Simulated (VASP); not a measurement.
# KRuN (Cm) in VASP: reference runs

Aim: a first look at KRuN with PBE, on the cell as given and on a disturbed one, then over a range of volumes.

Everything below comes from runs of VASP 6.6.1. Logs are shortened: lines on timing, memory, paths and dates and some standing lists are left out, and cuts for length are marked.

## 1. The crystal as given

Symmetry: Cm, No. 8, monoclinic system. Conventional cell: a = 5.682 Å, b = 3.291 Å, c = 5.914 Å, α = 90.00°, β = 108.65°, γ = 90.00°. Around Ru (site symmetry m) lie 3 N at 1.95 Å. K (site symmetry m) is surrounded by 4 N at 2.97 to 3.31 Å and 6 K at 3.28 to 3.29 Å and 3 Ru at 3.32 Å. N (site symmetry m) has 3 Ru at 1.95 Å as nearest neighbours.

The cell comes from a database or a generator and needn't be the stable form of this composition.

## 2. Single point, PBE

Input file INCAR:

```
SYSTEM = KRuN
PREC = Accurate
ENCUT = 520
EDIFF = 1E-7
ISMEAR = -1
SIGMA = 0.05
LREAL = .False.
LASPH = .True.
NELM = 80
ALGO = Normal
ISIF = 2
LWAVE = .False.
LCHARG = .False.
GGA = PE
NBANDS = 21
```

Input file KPOINTS:

```
Automatic mesh
0
Gamma
  9 9 5
  0 0 0
```

Input file POSCAR:

```
KRuN
1.0
    2.8411024619     -1.6455321026      0.0000000000
    2.8411024619      1.6455321026      0.0000000000
   -1.8915224924      0.0000000000      5.6028914484
Ru K N
1 1 1
Direct
    0.4229420000      0.4229420000      0.5454880000
    0.9277120000      0.9277120000      0.0591830000
    0.7313450000      0.7313450000      0.4683280000
```

Potentials or basis: VASP PAW PBE potentials, release 64 (Ru_pv, K_sv, N).

Started as:

```
$ cat potpaw_PBE.64/Ru_pv/POTCAR potpaw_PBE.64/K_sv/POTCAR potpaw_PBE.64/N/POTCAR > POTCAR
$ mpirun -np 1 vasp_std > vasp.out
```

OUTCAR:

```text
SYSTEM = KRuN
   PREC = Accurate
   ENCUT = 520
   EDIFF = 1E-7
   ISMEAR = -1
   LREAL = .False.
   LASPH = .True.
   NELM = 80
   ISIF = 2
   GGA = PE

 ion  position               nearest neighbor table
   1  0.423  0.423  0.545-   3 1.95   3 1.95   3 1.95   2 3.32   2 3.32   2 3.32   2 3.45   2 3.45
                             2 3.45
   2  0.928  0.928  0.059-   1 3.32   1 3.32   1 3.32   1 3.45   1 3.45   1 3.45
   3  0.731  0.731  0.468-   1 1.95   1 1.95   1 1.95

  LATTYP: Found a base centered monoclinic cell.
 ALAT       =     5.6822049238
 B/A-ratio  =     0.5791878768
 C/A-ratio  =     1.0407165858
 COS(beta)  =    -0.3198616269

  Lattice vectors:

 A1 = (   2.8411024619,  -1.6455321026,   0.0000000000)
 A2 = (   2.8411024619,   1.6455321026,   0.0000000000)
 A3 = (  -1.8915224924,   0.0000000000,   5.6028914484)

Analysis of symmetry for initial positions (statically):
=====================================================================
 Subroutine PRICEL returns:
 Original cell was already a primitive cell.

 Routine SETGRP: Setting up the symmetry group for a
 base centered monoclinic supercell.

 Subroutine GETGRP returns: Found  2 space group operations
 (whereof  2 operations were pure point group operations)
 out of a pool of  4 trial point group operations.

The static configuration has the point symmetry C_1h.

Analysis of symmetry for dynamics (positions and initial velocities):
=====================================================================
 Subroutine PRICEL returns:
 Original cell was already a primitive cell.

 Routine SETGRP: Setting up the symmetry group for a
 base centered monoclinic supercell.

 Subroutine GETGRP returns: Found  2 space group operations
 (whereof  2 operations were pure point group operations)
 out of a pool of  4 trial point group operations.

The dynamic configuration has the point symmetry C_1h.

 Subroutine INISYM returns: Found  2 space group operations
 (whereof  2 operations are pure point group operations),
 and found     1 'primitive' translations

----------------------------------------------------------------------------------------

                                     Primitive cell

  volume of cell :      52.3884

  direct lattice vectors                    reciprocal lattice vectors
     2.841102462 -1.645532103  0.000000000     0.175988021 -0.303853081  0.059413127
     2.841102462  1.645532103  0.000000000     0.175988021  0.303853081  0.059413127
    -1.891522492  0.000000000  5.602891448     0.000000000  0.000000000  0.178479274

[... 85 lines left out ...]
   EDIFF  = 0.1E-06   stopping-criterion for ELM
   LREAL  =      F    real-space projection
   EDIFFG = 0.1E-05   stopping-criterion for IOM
   NSW    =      0    number of steps for IOM
   IBRION =     -1    ionic relax: 0-MD 1-quasi-New 2-CG
   NFREE  =      0    steps in history (QN), initial steepest desc. (CG)
   ISIF   =      2    stress and relaxation
   ISYM   =      2    0-nonsym 1-usesym 2-fastsym
   POTIM  = 0.5000    time-step for ionic-motion
   TEBEG  =    0.0;   TEEND  =   0.0 temperature during run
   PSTRESS=    0.0 pullay stress
   NELECT =      28.0000    total number of electrons
   NUPDOWN=      -1.0000    fix difference up-down
   EMIN   =  10.00;   EMAX   =-10.00  energy-range for DOS
   EFERMI =   0.00;   METHOD = LEGACY
   ISMEAR =    -1;   SIGMA  =   0.05  broadening in eV -4-tet -1-fermi 0-gaus
   EFERMI_NEDOS =   21; number of points for ismear=-14 and -15
   IALGO  =     38    algorithm
   IMIX   =      4    mixing-type and parameters
     AMIX     =   0.40;   BMIX     =  1.00
     AMIX_MAG =   1.60;   BMIX_MAG =  1.00
  volume/ion in A,a.u.               =      17.46       117.84
  Fermi-wavevector in a.u.,A,eV,Ry     =   1.328564  2.510621 24.015389  1.765081
  Thomas-Fermi vector in A             =   2.457792
   LORBIT       =      0    0 simple, 1 ext, 2 COOP (PROOUT), +10 PAW based schemes
   GGA     = PE    functional components
   LHFCALC =     F    Hartree Fock is set to
   AEXX    =    0.0000 exact exchange contribution
   IVDW    =     0    specifies the selected vdW correction
   LEPSILON=     F    determine dielectric tensor
   LRPA    =     F    only Hartree local field effects (RPA)
 non-spin polarized calculation
  energy-cutoff  :      520.00
  volume of cell :       52.39
 maximum number of plane-waves:      1426
   NGX = 13   NGY = 13   NGZ = 21

 number of electron      28.0000006 magnetization

 Free energy of the ion-electron system (eV)
  ---------------------------------------------------
  ext. energy  EPLUGINS =         0.00000000
  ---------------------------------------------------
  free energy    TOTEN  =       -18.11454683 eV

  energy without entropy =      -18.11431332  energy(sigma->0) =      -18.11443007

 E-fermi :   5.3580     XC(G=0): -10.3053

 val. band max:        5.0515271649   @ k =   0.3333   0.2222   0.2000
 cond. band min:       5.6393171831   @ k =  -0.3333   0.3333   0.0000
 fundamental gap:      0.5877900182
 Fermi energy:         5.3579616051

 k-point     1 :       0.0000    0.0000    0.0000
  band No.  band energies     occupation
      1     -37.7698      2.00000
      2     -37.7592      2.00000
      3     -37.2188      2.00000
      4     -26.3682      2.00000
      5     -10.6158      2.00000
      6      -9.6278      2.00000
[... 565 lines left out ...]
     20      11.9614      0.00000
     21      13.2679      0.00000

 [... further k-points ...]

------------------------ aborting loop because EDIFF is reached ----------------------------------------

  FORCE on cell =-STRESS in cart. coord.  units (eV):
  Direction    XX          YY          ZZ          XY          YZ          ZX
  --------------------------------------------------------------------------------------
  -------------------------------------------------------------------------------------
  Total       -0.4104714     -0.4651157     -0.0384918      0.0000000      0.0000000      0.0085054
  in kB      -12.5533024    -14.2244709     -1.1771818      0.0000000      0.0000000      0.2601188
  external PRESSURE =      -9.3183184 kB  Pullay stress =       0.0000000 kB

 VOLUME and BASIS-vectors are now :
 -----------------------------------------------------------------------------
  energy-cutoff  :      520.00
  volume of cell :       52.39
      direct lattice vectors                 reciprocal lattice vectors
     2.841102462 -1.645532103  0.000000000     0.175988021 -0.303853081  0.059413127
     2.841102462  1.645532103  0.000000000     0.175988021  0.303853081  0.059413127
    -1.891522492  0.000000000  5.602891448     0.000000000  0.000000000  0.178479274

 POSITION                                       TOTAL-FORCE (eV/Angst)
 -----------------------------------------------------------------------------------
      1.37144      0.00000      3.05631         0.020699      0.000000     -0.151749
      5.15950      0.00000      0.33160         0.000832      0.000000     -0.010774
      3.26980      0.00000      2.62399        -0.021531      0.000000      0.162524
 -----------------------------------------------------------------------------------
    total drift:                                0.000105     -0.000000      0.000070

  FREE ENERGIE OF THE ION-ELECTRON SYSTEM (eV)
  ---------------------------------------------------
  free  energy   TOTEN  =       -18.1145468269 eV

  energy  without entropy=      -18.1143133188  energy(sigma->0) =      -18.11443007
```

OSZICAR:

```text
N       E                     dE             d eps       ncg     rms          rms(c)
DAV:   1     0.240774387567E+03    0.24077E+03   -0.15294E+04  4830   0.130E+03
DAV:   2    -0.805052229245E+01   -0.24882E+03   -0.24020E+03  5321   0.388E+02
DAV:   3    -0.203484491755E+02   -0.12298E+02   -0.12158E+02  7803   0.777E+01
DAV:   4    -0.205866494585E+02   -0.23820E+00   -0.23767E+00  6183   0.868E+00
DAV:   5    -0.205900611308E+02   -0.34117E-02   -0.34114E-02  6894   0.932E-01    0.226E+01
DAV:   6    -0.189509066497E+02    0.16392E+01   -0.28354E+01  5554   0.274E+01    0.835E+00
DAV:   7    -0.182002932637E+02    0.75061E+00   -0.74492E+00  5360   0.166E+01    0.788E+00
DAV:   8    -0.181190366857E+02    0.81257E-01   -0.60990E-01  5728   0.576E+00    0.157E+00
DAV:   9    -0.181141074461E+02    0.49292E-02   -0.62969E-02  6838   0.146E+00    0.653E-01
DAV:  10    -0.181145901150E+02   -0.48267E-03   -0.76806E-03  5380   0.762E-01    0.200E-01
DAV:  11    -0.181145196575E+02    0.70458E-04   -0.74289E-04  6005   0.240E-01    0.499E-02
DAV:  12    -0.181145466910E+02   -0.27033E-04   -0.96976E-05  5619   0.668E-02    0.192E-02
DAV:  13    -0.181145467673E+02   -0.76348E-07   -0.17459E-05  6676   0.309E-02    0.582E-03
DAV:  14    -0.181145469168E+02   -0.14945E-06   -0.13063E-06  6184   0.813E-03    0.316E-03
DAV:  15    -0.181145468269E+02    0.89883E-07   -0.27080E-07  4912   0.391E-03
   1 F= -.18114547E+02 E0= -.18114430E+02  d E =-.233508E-03
```

It took 2.1 min on 1 thread of AMD EPYC 7R43 (Zen 3), shared host; peak memory 0.23 GiB.

What came out:

* Free energy: -18.1145 eV
* Pressure: -0.9 GPa
* Largest force: 0.164 eV/Å
* Band gap on the k mesh: 0.59 eV, indirect (least direct gap 1.24 eV)

Forces in eV/Å, atoms in the order of the input:
```
Ru   0.021  0.000 -0.152
K    0.001  0.000 -0.011
N   -0.022  0.000  0.163
```

Stress tensor (GPa, compression positive):
```
-1.26  0.00  0.03
 0.00 -1.42  0.00
 0.03  0.00 -0.12
```

Caveat: an odd mesh through Γ misses points on the zone boundary, where band edges often lie.

## 3. Single point, PBE (atoms moved at random, drawn with an rms of 0.05 Å)

Input file INCAR:

```
SYSTEM = KRuN
ALGO = Normal
EDIFF = 1E-7
ENCUT = 520
GGA = PE
ISIF = 2
ISMEAR = -1
LASPH = .TRUE.
LCHARG = .FALSE.
LREAL = .FALSE.
LWAVE = .FALSE.
NBANDS = 21
NELM = 80
PREC = Accurate
SIGMA = 0.05
```

Input file KPOINTS:

```
k-points
0
G
  9 9 5
  0 0 0
```

Input file POSCAR:

```
KRuN
1.0
    2.8411024619     -1.6455321026      0.0000000000
    2.8411024619      1.6455321026      0.0000000000
   -1.8915224924      0.0000000000      5.6028914484
Ru K N
1 1 1
Direct
    0.4173780000      0.4202850000      0.5413130000
    0.9166030000      0.9338570000      0.0644740000
    0.7423260000      0.7363780000      0.4781390000
```

Potentials or basis: VASP PAW PBE potentials, release 64 (Ru_pv, K_sv, N).

Started as:

```
$ cat potpaw_PBE.64/Ru_pv/POTCAR potpaw_PBE.64/K_sv/POTCAR potpaw_PBE.64/N/POTCAR > POTCAR
$ mpirun -np 1 vasp_std > vasp.out
```

OUTCAR:

```text
SYSTEM = KRuN
   EDIFF = 1E-7
   ENCUT = 520
   GGA = PE
   ISIF = 2
   ISMEAR = -1
   LASPH = .TRUE.
   LREAL = .FALSE.
   NELM = 80
   PREC = Accurate

 ion  position               nearest neighbor table
   1  0.417  0.420  0.541-   3 1.90   3 1.92   3 1.97   2 3.26   2 3.28   2 3.29   2 3.48   2 3.49
                             2 3.51
   2  0.917  0.934  0.064-   1 3.26   1 3.28   1 3.29   1 3.48   1 3.49   1 3.51
   3  0.742  0.736  0.478-   1 1.90   1 1.92   1 1.97

  LATTYP: Found a base centered monoclinic cell.
 ALAT       =     5.6822049238
 B/A-ratio  =     0.5791878768
 C/A-ratio  =     1.0407165858
 COS(beta)  =    -0.3198616269

  Lattice vectors:

 A1 = (   2.8411024619,  -1.6455321026,   0.0000000000)
 A2 = (   2.8411024619,   1.6455321026,   0.0000000000)
 A3 = (  -1.8915224924,   0.0000000000,   5.6028914484)

Analysis of symmetry for initial positions (statically):
=====================================================================
 Subroutine PRICEL returns:
 Original cell was already a primitive cell.

 Routine SETGRP: Setting up the symmetry group for a
 base centered monoclinic supercell.

 Subroutine GETGRP returns: Found  1 space group operations
[... 167 lines left out ...]
 E-fermi :   5.5553     XC(G=0): -10.2884

 val. band max:        5.2605998529   @ k =  -0.1111  -0.3333   0.4000
 cond. band min:       5.8670821696   @ k =  -0.3333   0.3333   0.0000
 fundamental gap:      0.6064823167
 Fermi energy:         5.5553139223

 k-point     1 :       0.0000    0.0000    0.0000
  band No.  band energies     occupation
      1     -37.8649      2.00000
      2     -37.7254      2.00000
      3     -37.1532      2.00000
      4     -26.3708      2.00000
      5     -10.6980      2.00000
      6      -9.6551      2.00000
[... 565 lines left out ...]
     20      10.9430      0.00000
     21      12.4274      0.00000

 [... further k-points ...]

------------------------ aborting loop because EDIFF is reached ----------------------------------------

  FORCE on cell =-STRESS in cart. coord.  units (eV):
  Direction    XX          YY          ZZ          XY          YZ          ZX
  --------------------------------------------------------------------------------------
  -------------------------------------------------------------------------------------
  Total       -0.1109943      0.9222357      0.1819699     -0.2138015     -0.0612157      0.1814962
  in kB       -3.3945012     28.2044134      5.5651218     -6.5386167     -1.8721398      5.5506354
  external PRESSURE =      10.1250113 kB  Pullay stress =       0.0000000 kB

 VOLUME and BASIS-vectors are now :
 -----------------------------------------------------------------------------
  energy-cutoff  :      520.00
  volume of cell :       52.39
      direct lattice vectors                 reciprocal lattice vectors
     2.841102462 -1.645532103  0.000000000     0.175988021 -0.303853081  0.059413127
     2.841102462  1.645532103  0.000000000     0.175988021  0.303853081  0.059413127
    -1.891522492  0.000000000  5.602891448     0.000000000  0.000000000  0.178479274

 POSITION                                       TOTAL-FORCE (eV/Angst)
 -----------------------------------------------------------------------------------
      1.35598      0.00478      3.03292         0.633995     -0.250215      0.790119
      5.13539      0.02839      0.36124         0.024087     -0.026103     -0.139882
      3.29674     -0.00979      2.67896        -0.658083      0.276318     -0.650238
 -----------------------------------------------------------------------------------
    total drift:                                0.000028      0.000041      0.000021

  FREE ENERGIE OF THE ION-ELECTRON SYSTEM (eV)
  ---------------------------------------------------
  free  energy   TOTEN  =       -18.0747972989 eV

  energy  without entropy=      -18.0746394792  energy(sigma->0) =      -18.07471839
```

OSZICAR:

```text
N       E                     dE             d eps       ncg     rms          rms(c)
DAV:   1     0.241755525088E+03    0.24176E+03   -0.15372E+04  8526   0.130E+03
DAV:   2    -0.808241915523E+01   -0.24984E+03   -0.24113E+03  9378   0.388E+02
DAV:   3    -0.203516532151E+02   -0.12269E+02   -0.12128E+02 13805   0.781E+01
DAV:   4    -0.205990013018E+02   -0.24735E+00   -0.24677E+00 10815   0.870E+00
DAV:   5    -0.206024265846E+02   -0.34253E-02   -0.34249E-02 12061   0.928E-01    0.238E+01
DAV:   6    -0.188353358623E+02    0.17671E+01   -0.27039E+01  9891   0.272E+01    0.831E+00
DAV:   7    -0.181689327547E+02    0.66640E+00   -0.68572E+00  9521   0.163E+01    0.828E+00
DAV:   8    -0.180787051367E+02    0.90228E-01   -0.60361E-01 10150   0.578E+00    0.154E+00
DAV:   9    -0.180744086997E+02    0.42964E-02   -0.60439E-02 12051   0.144E+00    0.637E-01
DAV:  10    -0.180748276699E+02   -0.41897E-03   -0.68280E-03  9536   0.719E-01    0.196E-01
DAV:  11    -0.180747692229E+02    0.58447E-04   -0.69069E-04 10621   0.231E-01    0.516E-02
DAV:  12    -0.180747963057E+02   -0.27083E-04   -0.86610E-05  9657   0.647E-02    0.158E-02
DAV:  13    -0.180747973532E+02   -0.10474E-05   -0.14636E-05 12979   0.286E-02    0.630E-03
DAV:  14    -0.180747972989E+02    0.54258E-07   -0.93483E-07 10883   0.688E-03
   1 F= -.18074797E+02 E0= -.18074718E+02  d E =-.157820E-03
```

stdout:

```text
POSCAR found type information on POSCAR RuK N
 POSCAR found :  3 types and       3 ions
 scaLAPACK will be used
 LDA part: xc-table for (Slater+PW92), standard interpolation
 POSCAR, INCAR and KPOINTS ok, starting setup
 FFT: planning ... GRIDC
 FFT: planning ... GRID_SOFT
 FFT: planning ... GRID
 WAVECAR not read
 entering main loop
```

Wall time 3.8 min (1 thread of AMD EPYC 7R43 (Zen 3), shared host); peak memory 0.31 GiB.

What came out:

| Item | Value |
| --- | --- |
| Free energy | -18.0748 eV |
| Pressure | 1.0 GPa |
| Largest force | 1.043 eV/Å |
| Band gap on the k mesh | 0.61 eV, indirect (least direct gap 1.16 eV) |

Forces in eV/Å, atoms in the order of the input:
```
Ru   0.634 -0.250  0.790
K    0.024 -0.026 -0.140
N   -0.658  0.276 -0.650
```

Caveat: an odd mesh through Γ misses points on the zone boundary, where band edges often lie.

## 4. Equation of state, PBE, 16.42 Å³/atom (volume scaled by 0.94)

Input file INCAR:

```
SYSTEM = KRuN
  PREC = Accurate
  ENCUT = 520
  EDIFF = 1E-7
  ISMEAR = -1
  SIGMA = 0.05
  LREAL = .False.
  LASPH = .True.
  NELM = 100
  ALGO = Normal
  ISIF = 2
  LWAVE = .False.
  LCHARG = .False.
  GGA = PE
  NBANDS = 21
```

Input file KPOINTS:

```
regular mesh
0
Gamma
  9 9 5
  0 0 0
```

Input file POSCAR:

```
KRuN
1.0
    2.7831045051     -1.6119403892      0.0000000000
    2.7831045051      1.6119403892      0.0000000000
   -1.8529091579      0.0000000000      5.4885146315
Ru K N
1 1 1
Direct
    0.4229420000      0.4229420000      0.5454880000
    0.9277120000      0.9277120000      0.0591830000
    0.7313450000      0.7313450000      0.4683280000
```

Started as:

```
$ cat potpaw_PBE.64/Ru_pv/POTCAR potpaw_PBE.64/K_sv/POTCAR potpaw_PBE.64/N/POTCAR > POTCAR
$ mpirun -np 1 vasp_std > vasp.out
```

Wall time 2.5 min (1 thread of AMD EPYC 7R43 (Zen 3), shared host); peak memory 0.22 GiB.

It converged, with:

```
Free energy            : -18.0606 eV
Pressure               : 6.7 GPa
Largest force          : 0.360 eV/Å
Band gap on the k mesh : 0.66 eV, indirect (least direct gap 1.35 eV)
```

Caveat: an odd mesh through Γ misses points on the zone boundary, where band edges often lie.

## 5. Equation of state, PBE, 16.76 Å³/atom (volume scaled by 0.96)

Input file INCAR:

```
SYSTEM = KRuN
PREC = Accurate
ENCUT = 520
EDIFF = 1E-7
ISMEAR = -1
SIGMA = 0.05
LREAL = .FALSE.
LASPH = .TRUE.
NELM = 80
ALGO = Normal
ISIF = 2
LWAVE = .FALSE.
LCHARG = .FALSE.
GGA = PE
NBANDS = 21
```

Input file KPOINTS:

```
regular mesh
0
G
  9 9 5
  0 0 0
```

Input file POSCAR:

```
KRuN
1.0
    2.8027044784     -1.6232924561      0.0000000000
    2.8027044784      1.6232924561      0.0000000000
   -1.8659582438      0.0000000000      5.5271674165
Ru K N
1 1 1
Direct
    0.4229420000      0.4229420000      0.5454880000
    0.9277120000      0.9277120000      0.0591830000
    0.7313450000      0.7313450000      0.4683280000
```

Started as:

```
$ cat potpaw_PBE.64/Ru_pv/POTCAR potpaw_PBE.64/K_sv/POTCAR potpaw_PBE.64/N/POTCAR > POTCAR
$ mpirun -np 1 vasp_std > vasp.out
```

Run time: 2.1 min. Hardware: 1 thread of AMD EPYC 7R43 (Zen 3), shared host; peak memory 0.23 GiB.

The run converged. Its results:

```
Free energy            : -18.0955 eV
Pressure               : 3.9 GPa
Largest force          : 0.176 eV/Å
Band gap on the k mesh : 0.63 eV, indirect (least direct gap 1.31 eV)
```

Caveat: an odd mesh through Γ misses points on the zone boundary, where band edges often lie.

[end of part 1 of 2]
